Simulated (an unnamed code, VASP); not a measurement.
# Cross-check of RhCl3 (RhCl3 monolayer (from C2/m)) between VASP and the unnamed code

One calculation is typed for both programs; each brings its own data sets. How far apart do they land? The cell is taken from a series of runs on this material, whose earlier steps may have relaxed, scaled, displaced or heated it; both programs get it as it stands.

Program: the unnamed code. Level of theory: plane waves, with VASP 6.6.1 beside it; PBE0. Results are calculated unless marked as measured.

### 1. The structure

The cell holds 8 atoms: 2 Rh and 6 Cl. Cell: a = 6.074 Å, b = 6.074 Å, c = 37.000 Å, α = 90.0°, β = 90.0°, γ = 120.0°. Vacuum lies along c.

### 2. VASP: single point, PBE0

A single point takes one fixed geometry, so differences don't come from the geometry; what else differs is listed under the comparison.

Lines of VASP's logs that name or quote its potential files are left out.

The run reads the wave functions of an earlier VASP run, which isn't shown here.

INCAR reads:

```
SYSTEM = RhCl3
PREC = Accurate
ENCUT = 400
EDIFF = 1E-06
NELM = 100
ISMEAR = 0
SIGMA = 0.01
LREAL = .FALSE.
ALGO = Normal
LHFCALC = .TRUE.
AEXX = 0.25
GGA = PE
LASPH = .TRUE.
NBANDS = 44
PRECFOCK = Fast
LORBIT = 11
LWAVE = .FALSE.
LCHARG = .FALSE.
ISIF = 2
LDIPOL = .TRUE.
IDIPOL = 3
DIPOL = 0.5 0.5 0.5
LVHAR = .TRUE.
```

POSCAR reads:

```
RhCl3
1.0
    6.0743382419     -0.0017497436      0.0000000000
   -3.0361627104      5.2611124427      0.0000000000
    0.0000000000      0.0000000000     37.0000000000
Rh Cl
2 6
Direct
    0.6803093363      0.0136709887      0.5000000000
    0.0136709887      0.6803093363      0.5000000000
    0.9929329936      0.9929329936      0.5353676022
    0.3470013632      0.7011277474      0.5353903484
    0.7011277474      0.3470013632      0.5353903484
    0.7010473314      0.7010473314      0.4646323978
    0.9928525776      0.3469789618      0.4646096516
    0.3469789618      0.9928525776      0.4646096516
```

KPOINTS reads:

```
Automatic mesh
0
Gamma
2 2 1
0 0 0
```

The projector-augmented-wave data sets are Rh_pv and Cl (PBE family, release 64).

Run with:

```console
> export OMP_NUM_THREADS=3
> mpirun -np 1 vasp_std
```

Numbers of over 12 decimals in the logs are rounded to 6 here.

The log of the run:

```text
[banner, memory and clock lines left out]
running    1 mpi-ranks, on    1 nodes
 distrk:  each k-point on    1 cores,    1 groups
 distr:  one band on    1 cores,    1 groups
 Offloading initialized ...    1 GPUs detected
 POSCAR found type information on POSCAR RhCl
 POSCAR found :  2 types and       8 ions
 LDA part: xc-table for (Slater+PW92), standard interpolation
 found WAVECAR, reading the header
 POSCAR, INCAR and KPOINTS ok, starting setup
 FFT: planning ... GRIDC
 FFT: planning ... GRID_SOFT
 FFT: planning ... GRID
 reading WAVECAR
 the WAVECAR file was read successfully
 initial charge from wavefunction
 entering main loop
       N       E                     dE             d eps       ncg     rms          rms(c)
DAV:   1    -0.433635911388E+02   -0.43364E+02   -0.15102E+00   276   0.842E+00    0.286E+00
DAV:   2    -0.434056139416E+02   -0.42023E-01   -0.35062E-01   272   0.393E+00    0.232E+00
DAV:   3    -0.434159397938E+02   -0.10326E-01   -0.45364E-02   284   0.105E+00    0.160E+00
DAV:   4    -0.434149468239E+02    0.99297E-03   -0.46376E-03   284   0.715E-01    0.947E-01
DAV:   5    -0.434150289346E+02   -0.82111E-04   -0.13605E-03   284   0.236E-01    0.559E-01
DAV:   6    -0.434149281348E+02    0.10080E-03   -0.30088E-04   276   0.163E-01    0.330E-01
DAV:   7    -0.434149336319E+02   -0.54971E-05   -0.72313E-05   276   0.538E-02    0.197E-01
DAV:   8    -0.434149324878E+02    0.11441E-05   -0.20252E-05   284   0.439E-02    0.116E-01
DAV:   9    -0.434149341226E+02   -0.16348E-05   -0.66636E-06   272   0.189E-02    0.681E-02
DAV:  10    -0.434149349381E+02   -0.81545E-06   -0.89527E-07   164   0.827E-03
   1 F= -.43414935E+02 E0= -.43414935E+02  d E =-.376402E-42
```

Parts of OUTCAR (step 2):

```text
ion  position               nearest neighbor table
   1  0.680  0.014  0.500-   4 2.36   7 2.36   3 2.36   6 2.36   8 2.36   5 2.36
   2  0.014  0.680  0.500-   8 2.36   5 2.36   6 2.36   3 2.36   4 2.36   7 2.36
   3  0.993  0.993  0.535-   1 2.36   2 2.36
   4  0.347  0.701  0.535-   1 2.36   2 2.36
   5  0.701  0.347  0.535-   2 2.36   1 2.36
   6  0.701  0.701  0.465-   2 2.36   1 2.36
   7  0.993  0.347  0.465-   1 2.36   2 2.36
   8  0.347  0.993  0.465-   2 2.36   1 2.36

  LATTYP: Found a base centered orthorhombic cell.
 ALAT       =     6.0738296454
 B/A-ratio  =     1.7322442801
 C/A-ratio  =     6.0917085530

 Subroutine GETGRP returns: Found  4 space group operations
 (whereof  2 operations were pure point group operations)

The static configuration has the point symmetry C_1h.
 The point group associated with its full space group is C_2h.

 Found      3 irreducible k-points:

   k-points           NKPTS =      3   k-points in BZ     NKDIM =      4   number of bands    NBANDS=     44

   dimension x,y,z NGX =    40 NGY =   40 NGZ =  250
   dimension x,y,z NGXF=    80 NGYF=   80 NGZF=  500

   ENCUT  =  400.0 eV  29.40 Ry    5.42 a.u.   9.91  9.91 60.34*2*pi/ulx,y,z

   NELECT =      72.0000    total number of electrons

 k-points in reciprocal lattice and weights: Automatic mesh
   0.00000000  0.00000000  0.00000000       0.250
   0.50000000  0.00000000  0.00000000       0.500
   0.50000000  0.50000000  0.00000000       0.250

  exchange ACFDT corr.  =         0.00000000  see jH, gK, PRB 81, 115126

 dipolmoment           0.000000      0.000000      0.000000 electrons x Angstroem

 average (electrostatic) potential at core
       1 -81.2081       2 -81.2081       3 -96.2260       4 -96.2257       5 -96.2257
       6 -96.2260       7 -96.2257       8 -96.2257

 E-fermi :  -6.7849

 k-point     1 :       0.0000    0.0000    0.0000
  band No.  band energies     occupation
    ...
     32      -7.5758      2.00000
     33      -7.5755      2.00000
     34      -7.4183      2.00000
     35      -7.2354      2.00000
     36      -7.2351      2.00000
     37      -2.7028      0.00000
     38      -2.7015      0.00000
     39      -2.4268      0.00000
     40      -2.4263      0.00000
     41       0.9861      0.00000
    ...

 k-point     2 :       0.5000    0.0000    0.0000
  band No.  band energies     occupation
    ...
     32      -7.6022      2.00000
     33      -7.5252      2.00000
     34      -7.3276      2.00000
     35      -7.1734      2.00000
     36      -6.8809      2.00000
     37      -2.7668      0.00000
     38      -2.6365      0.00000
     39      -2.6279      0.00000
     40      -2.5523      0.00000
     41       2.5141      0.00000
    ...

 k-point     3 :       0.5000    0.5000    0.0000
  band No.  band energies     occupation
    ...
     32      -7.6027      2.00000
     33      -7.5241      2.00000
     34      -7.3276      2.00000
     35      -7.1741      2.00000
     36      -6.8811      2.00000
     37      -2.7680      0.00000
     38      -2.6366      0.00000
     39      -2.6271      0.00000
     40      -2.5517      0.00000
     41       2.5139      0.00000
    ...

  Total       -3.1092912     -3.1035662     -2.3153827      0.0049635     -0.0011380     -0.0006575
  in kB       -4.2137222     -4.2059636     -3.1378146      0.0067266     -0.0015422     -0.0008910
  external PRESSURE =      -3.8525002 kB  Pullay stress =       0.0000000 kB

  energy-cutoff  :      400.00
  volume of cell :     1182.24
      direct lattice vectors                 reciprocal lattice vectors
     6.074338242 -0.001749744  0.000000000     0.164654358  0.095021239 -0.000000000
    -3.036162710  5.261112443  0.000000000     0.000054761  0.190105472 -0.000000000
     0.000000000  0.000000000 37.000000000    -0.000000000 -0.000000000  0.027027027

 POSITION                                       TOTAL-FORCE (eV/Angst)
 -----------------------------------------------------------------------------------
      4.09092      0.07073     18.50000         0.002323     -0.001342      0.000000
     -1.98249      3.57916     18.50000        -0.002323      0.001342      0.000000
      3.01670      5.22219     19.80860        -0.075505     -0.130706     -0.237948
     -0.02093      3.68810     19.80944        -0.076105      0.130817     -0.241217
      3.20533      1.82439     19.80944         0.151343     -0.000573     -0.241217
      2.12990      3.68706     17.19140         0.075505      0.130706      0.237948
      4.97744      1.82376     17.19056        -0.151343      0.000573      0.241217
     -0.90679      5.22290     17.19056         0.076105     -0.130817      0.241217
 -----------------------------------------------------------------------------------
    total drift:                                0.000014      0.000024     -0.000014

  FREE ENERGIE OF THE ION-ELECTRON SYSTEM (eV)
  ---------------------------------------------------
  free  energy   TOTEN  =       -43.4149349381 eV

  energy  without entropy=      -43.4149349381  energy(sigma->0) =      -43.41493494

 vacuum level on the upper side and lower side of the slab         1.375         1.375

 total charge
# of ion       s       p       d       tot
------------------------------------------
    1        0.315   6.290   6.994  13.599
    2        0.315   6.290   6.994  13.599
    3        1.597   3.487   0.000   5.084
    4        1.597   3.487   0.000   5.084
    5        1.597   3.487   0.000   5.084
    6        1.597   3.487   0.000   5.084
    7        1.597   3.487   0.000   5.084
    8        1.597   3.487   0.000   5.084
--------------------------------------------------
tot         10.210  33.503  13.988  57.700
```

This run has no spin polarisation, so a moment on Rh, if there is one, isn't seen.

[end of part 1 of 2]

[Lines on the potential files, build, host, timing and source positions are cut from VASP's logs without a mark.]

[Logs are printed without paths, hosts, clocks, repeated set-up lines and the standing remarks that a program may print on its own settings, such as how far it seeks lower states.]

[Hosts, paths, dates, database ids (printed as entryN), source tags and the programs' standing remarks are cut or masked in the printed files.]

[VASP runs that did not converge can be left out without a line of their own.]
